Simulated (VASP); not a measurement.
# ZnPt3 (Pm-3m) in VASP: further runs, part 2 of 2

VASP 6.6.1.

**3. Single point, PBEsol (volume 14.930 Å^3 an atom, c/a of the conventional cell 1.0000)**

The input, INCAR:

```
SYSTEM = ZnPt3
PREC = Accurate
ENCUT = 520
EDIFF = 1E-6
ISMEAR = 0
SIGMA = 0.15
LREAL = .FALSE.
LASPH = .TRUE.
NELM = 100
ALGO = Fast
ISIF = 2
LWAVE = .FALSE.
LCHARG = .FALSE.
GGA = PS
NBANDS = 29
```

The input, KPOINTS:

```
Automatic mesh
0
G
  12 12 12
  0 0 0
```

The input, POSCAR:

```
ZnPt3
1.0
    3.9087683494      0.0000000000      0.0000000000
    0.0000000000      3.9087683494      0.0000000000
    0.0000000000      0.0000000000      3.9087683494
Zn Pt
1 3
Direct
    0.0000000000      0.0000000000      0.0000000000
    0.0000000000      0.5000000000      0.5000000000
    0.5000000000      0.0000000000      0.5000000000
    0.5000000000      0.5000000000      0.0000000000
```

Potentials or basis: VASP PAW PBE potentials, release 64 (Zn, Pt).

Launch:

```console
$ cat potpaw_PBE.64/Zn/POTCAR potpaw_PBE.64/Pt/POTCAR > POTCAR
$ mpirun -np 1 vasp_std > vasp.out
```

OUTCAR:

```text
SYSTEM = ZnPt3
   PREC = Accurate
   ENCUT = 520
   EDIFF = 1E-6
   ISMEAR = 0
   LREAL = .FALSE.
   LASPH = .TRUE.
   NELM = 100
   ISIF = 2
   GGA = PS

 ion  position               nearest neighbor table
   1  0.000  0.000  0.000-   2 2.76   3 2.76   4 2.76   2 2.76   3 2.76   2 2.76   4 2.76   2 2.76
                             3 2.76   4 2.76   3 2.76   4 2.76
   2  0.000  0.500  0.500-   1 2.76   3 2.76   4 2.76   1 2.76   4 2.76   1 2.76   3 2.76   1 2.76
                             3 2.76   4 2.76   4 2.76   3 2.76
   3  0.500  0.000  0.500-   1 2.76   2 2.76   4 2.76   1 2.76   4 2.76   2 2.76   4 2.76   4 2.76
                             1 2.76   2 2.76   1 2.76   2 2.76
   4  0.500  0.500  0.000-   1 2.76   2 2.76   3 2.76   2 2.76   3 2.76   1 2.76   3 2.76   3 2.76
                             1 2.76   2 2.76   2 2.76   1 2.76

  LATTYP: Found a simple cubic cell.
 ALAT       =     3.9087683494

  Lattice vectors:

 A1 = (   3.9087683494,   0.0000000000,   0.0000000000)
 A2 = (   0.0000000000,   3.9087683494,   0.0000000000)
 A3 = (   0.0000000000,   0.0000000000,   3.9087683494)

Analysis of symmetry for initial positions (statically):
=====================================================================
 Subroutine PRICEL returns:
 Original cell was already a primitive cell.
[... 180 lines left out ...]
 fundamental gap:      0.0118058350
 Fermi energy:         8.8490702431

 k-point     1 :       0.0000    0.0000    0.0000
  band No.  band energies     occupation
      1      -1.2218      2.00000
      2       1.5239      2.00000
      3       1.5239      2.00000
      4       1.7603      2.00000
      5       1.7603      2.00000
      6       1.7603      2.00000
[... 757 lines left out ...]
     28      19.0001      0.00000
     29      19.5859      0.00000

 [... further k-points ...]

------------------------ aborting loop because EDIFF is reached ----------------------------------------

  FORCE on cell =-STRESS in cart. coord.  units (eV):
  Direction    XX          YY          ZZ          XY          YZ          ZX
  --------------------------------------------------------------------------------------
  -------------------------------------------------------------------------------------
  Total       -2.2411992     -2.2411992     -2.2411992     -0.0000000      0.0000000      0.0000000
  in kB      -60.1272371    -60.1272371    -60.1272371     -0.0000000      0.0000000      0.0000000
  external PRESSURE =     -60.1272371 kB  Pullay stress =       0.0000000 kB

 VOLUME and BASIS-vectors are now :
 -----------------------------------------------------------------------------
  energy-cutoff  :      520.00
  volume of cell :       59.72
      direct lattice vectors                 reciprocal lattice vectors
     3.908768349  0.000000000  0.000000000     0.255835064  0.000000000  0.000000000
     0.000000000  3.908768349  0.000000000     0.000000000  0.255835064  0.000000000
     0.000000000  0.000000000  3.908768349     0.000000000  0.000000000  0.255835064

 POSITION                                       TOTAL-FORCE (eV/Angst)
 -----------------------------------------------------------------------------------
      0.00000      0.00000      0.00000         0.000000      0.000000      0.000000
      0.00000      1.95438      1.95438         0.000000      0.000000      0.000000
      1.95438      0.00000      1.95438         0.000000      0.000000      0.000000
      1.95438      1.95438      0.00000         0.000000      0.000000      0.000000
 -----------------------------------------------------------------------------------
    total drift:                                0.000000      0.000000     -0.000000

  FREE ENERGIE OF THE ION-ELECTRON SYSTEM (eV)
  ---------------------------------------------------
  free  energy   TOTEN  =       -23.7456003568 eV

  energy  without entropy=      -23.7046149121  energy(sigma->0) =      -23.72510763
```

stdout:

```text
POSCAR found type information on POSCAR ZnPt
 POSCAR found :  2 types and       4 ions
 scaLAPACK will be used
 -----------------------------------------------------------------------------
|                                                                             |
|                                                                             |
|     You enforced a specific xc type in the INCAR file but a different       |
|     I HOPE YOU KNOW WHAT YOU ARE DOING!                                     |
|                                                                             |
 -----------------------------------------------------------------------------

 LDA part: xc-table for (Slater+PW92), standard interpolation
 POSCAR, INCAR and KPOINTS ok, starting setup
 FFT: planning ... GRIDC
 FFT: planning ... GRID_SOFT
 FFT: planning ... GRID
 WAVECAR not read
 entering main loop
```

It took 3 min on 1 thread of Oxide Virtual Turin-like, shared host; peak memory 0.22 GiB.

What came out:

* Free energy: -23.7456 eV
* Pressure: -6.0 GPa
* Band gap on the k mesh: zero (band 21 reaches 9.58 eV, above the bottom of band 22 at 8.44 eV)

Levels at points of the mesh, in eV from the Fermi level:
```
           k point  band 17  band 18  band 19  band 20  band 21  band 22  band 23  band 24  band 25  band 26
(0.00, 0.00, 0.00)    -0.67     0.29     0.74     0.74     0.74     1.17     1.17     1.17     6.77     7.99
(0.50, 0.00, 0.00)    -2.20    -1.90    -1.90    -1.69    -0.58     0.74     5.03     6.93     6.93     6.96
(0.50, 0.50, 0.00)    -2.33    -2.32    -1.54    -1.31    -1.30     0.09     1.95     1.95     8.04    10.22
(0.50, 0.50, 0.50)    -1.23    -1.13    -1.13    -1.13    -0.28     0.30     0.30     0.30     4.29     4.96
```

Caveat: the PAW data sets were made with another functional, which shifts forces and pressure a little; spin-orbit coupling is left out, which moves the levels of the heavy elements.

**4. Single point, PBEsol (volume 15.318 Å^3 an atom, c/a of the conventional cell 1.0000)**

The input, INCAR:

```
PREC = Accurate
ENCUT = 520
EDIFF = 1E-6
ISMEAR = 0
SIGMA = 0.15
LREAL = False
LASPH = True
NELM = 100
ALGO = Fast
ISIF = 2
LWAVE = False
LCHARG = False
GGA = PS
NBANDS = 29
```

The input, KPOINTS:

```
regular mesh
0
Gamma
  12 12 12
```

The input, POSCAR:

```
ZnPt3
1.0
    3.9423394766      0.0000000000      0.0000000000
    0.0000000000      3.9423394766      0.0000000000
    0.0000000000      0.0000000000      3.9423394766
Zn Pt
1 3
Direct
    0.0000000000      0.0000000000      0.0000000000
    0.0000000000      0.5000000000      0.5000000000
    0.5000000000      0.0000000000      0.5000000000
    0.5000000000      0.5000000000      0.0000000000
```

Launch:

```console
$ cat potpaw_PBE.64/Zn/POTCAR potpaw_PBE.64/Pt/POTCAR > POTCAR
$ mpirun -np 1 vasp_std > vasp.out
```

Wall time 2.5 min (1 thread of Oxide Virtual Turin-like, shared host); peak memory 0.22 GiB.

It converged, with:

- Free energy: -23.6632 eV
- Pressure: -11.1 GPa
- Band gap on the k mesh: zero (band 21 reaches 9.14 eV, above the bottom of band 22 at 8.05 eV)

Levels at points of the mesh, in eV from the Fermi level:
```
           k point  band 19  band 20  band 21  band 22  band 23  band 24
(0.00, 0.00, 0.00)     0.69     0.69     0.69     1.22     1.22     1.22
(0.50, 0.00, 0.00)    -1.82    -1.62    -0.56     0.70     4.91     6.83
(0.50, 0.50, 0.00)    -1.48    -1.29    -1.25     0.09     1.88     1.88
(0.50, 0.50, 0.50)    -1.02    -1.02    -0.20     0.27     0.27     0.27
```

Caveat: the PAW data sets were made with another functional, which shifts forces and pressure a little; spin-orbit coupling is left out, which moves the levels of the heavy elements.

**5. Single point, PBEsol (volume 15.705 Å^3 an atom, c/a of the conventional cell 1.0000)**

The input, INCAR:

```
SYSTEM = ZnPt3
  ALGO = Fast
  EDIFF = 1E-7
  ENCUT = 520
  GGA = PS
  ISIF = 2
  ISMEAR = 0
  LASPH = .True.
  LCHARG = .False.
  LREAL = .False.
  LWAVE = .False.
  NBANDS = 29
  NELM = 100
  PREC = Accurate
  SIGMA = 0.15
```

The input, KPOINTS:

```
k-points
0
Gamma
  12 12 12
  0 0 0
```

The input, POSCAR:

```
ZnPt3
1.0
    3.9752640147      0.0000000000      0.0000000000
    0.0000000000      3.9752640147      0.0000000000
    0.0000000000      0.0000000000      3.9752640147
Zn Pt
1 3
Direct
    0.0000000000      0.0000000000      0.0000000000
    0.0000000000      0.5000000000      0.5000000000
    0.5000000000      0.0000000000      0.5000000000
    0.5000000000      0.5000000000      0.0000000000
```

Launch:

```console
$ cat potpaw_PBE.64/Zn/POTCAR potpaw_PBE.64/Pt/POTCAR > POTCAR
$ mpirun -np 1 vasp_std > vasp.out
```

Wall time 2.6 min (1 thread of Oxide Virtual Turin-like, shared host); peak memory 0.23 GiB.

Results (log left out):

```yaml
Free_energy: -23.5358 eV
Pressure: -15.4 GPa
Band_gap_on_the_k_mesh: zero (band 21 reaches 8.72 eV, above the bottom of band 22 at 7.67 eV)
```

Levels at points of the mesh, in eV from the Fermi level:
| k point | band 17 | band 18 | band 19 | band 20 | band 21 | band 22 | band 23 | band 24 | band 25 | band 26 |
| --- | --- | --- | --- | --- | --- | --- | --- | --- | --- | --- |
| (0.00, 0.00, 0.00) | -0.64 | 0.25 | 0.66 | 0.66 | 0.66 | 1.27 | 1.27 | 1.27 | 6.32 | 7.51 |
| (0.50, 0.00, 0.00) | -2.07 | -1.75 | -1.75 | -1.56 | -0.55 | 0.66 | 4.79 | 6.73 | 6.73 | 6.77 |
| (0.50, 0.50, 0.00) | -2.14 | -2.14 | -1.42 | -1.26 | -1.21 | 0.10 | 1.81 | 1.81 | 7.80 | 9.80 |
| (0.50, 0.50, 0.50) | -1.16 | -0.92 | -0.92 | -0.92 | -0.12 | 0.25 | 0.25 | 0.25 | 3.98 | 4.62 |

Caveat: the PAW data sets were made with another functional, which shifts forces and pressure a little; spin-orbit coupling is left out, which moves the levels of the heavy elements.

**6. Overview**

| cell | further INCAR settings | gap on the mesh (eV) | pressure (GPa) |
| --- | --- | --- | --- |
| a = 3.840 Å, 4 atoms | ALGO = Fast; EDIFF = 1e-07; NBANDS = 29 | none | 7.3 |
| a = 3.909 Å, 4 atoms | ALGO = Fast; EDIFF = 1e-06; NBANDS = 29 | none | -6.0 |
| a = 3.942 Å, 4 atoms | ALGO = Fast; EDIFF = 1e-06; NBANDS = 29 | none | -11.1 |
| a = 3.975 Å, 4 atoms | ALGO = Fast; EDIFF = 1e-07; NBANDS = 29 | none | -15.4 |

Alike in all rows: task single point; level PBEsol; potentials or basis VASP PAW PBE potentials, release 64 (Zn, Pt); no spin polarisation; k mesh 12 × 12 × 12; cutoff (eV) 520; smearing gaussian 0.15 eV.

Caveats: the PAW data sets were made with another functional, which shifts forces and pressure a little; spin-orbit coupling is left out, which moves the levels of the heavy elements.

Absolute energies hang on the potentials; compare differences alone.
